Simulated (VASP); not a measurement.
Crystal: Sc3TlB.

```
Tl Sc B
1.0
     4.52000    0.00000    0.00000
     0.00000    4.52000    0.00000
     0.00000    0.00000    4.52000
Tl Sc B
1 3 1
Direct
  0.00000 0.00000 0.00000
  0.50000 0.50000 0.00000
  0.50000 0.00000 0.50000
  0.00000 0.50000 0.50000
  0.50000 0.50000 0.50000
```

* Program: VASP 6.6.1
* Task: relaxation of cell and atoms
* Functional: LAK
* Potentials or basis: VASP PAW PBE potentials, release 64 (Tl_d, Sc_sv, B)
* Cutoff: 600 eV
* k mesh: 6 × 6 × 6
* Occupations: methfessel-paxton, width 0.1 eV
* Spin: no spin polarisation

At the start: pressure 14.0 GPa; volume 18.47 Å³/atom.

**Question.** How do energy, volume and symmetry change on relaxing?

**Answer.** Over 4 steps the energy falls by 105.7 meV/atom and the volume is 21.11 Å³/atom (+14.3 %); space group Pm-3m (No. 221, to 0.05 Å).

Step by step:
```csv
step,energy change (eV),largest force (eV/Å),pressure (GPa),volume (Å³)
1,0.0000,0.0000,14.03,92.35
2,-0.3270,0.0000,-6.08,115.70
3,-0.5286,0.0000,-0.24,105.84
4,-0.5287,0.0000,-0.02,105.55
```

Final structure:
```xyz
5
Lattice="4.7260 0.0000 0.0000 0.0000 4.7260 0.0000 0.0000 0.0000 4.7260" Properties=species:S:1:pos:R:3 pbc="T T T"
Tl    0.0000    0.0000    0.0000
Sc    2.3630    2.3630    0.0000
Sc    2.3630    0.0000    2.3630
Sc    0.0000    2.3630    2.3630
B     2.3630    2.3630    2.3630
```

Caveat: the PAW data sets were made with another functional, which shifts forces and pressure a little; the volume moved by +14 % from the deposited cell, more than functionals usually miss.

Time and hardware: the LAK cell relaxation behind this (5 atoms in its input) took 8.5 min (wall time) on one MPI rank of Intel Xeon Platinum 8488C (Sapphire Rapids). Launch command: `mpirun -np 1 vasp_std > vasp.out`. The host was shared with other jobs, which can slow a run.
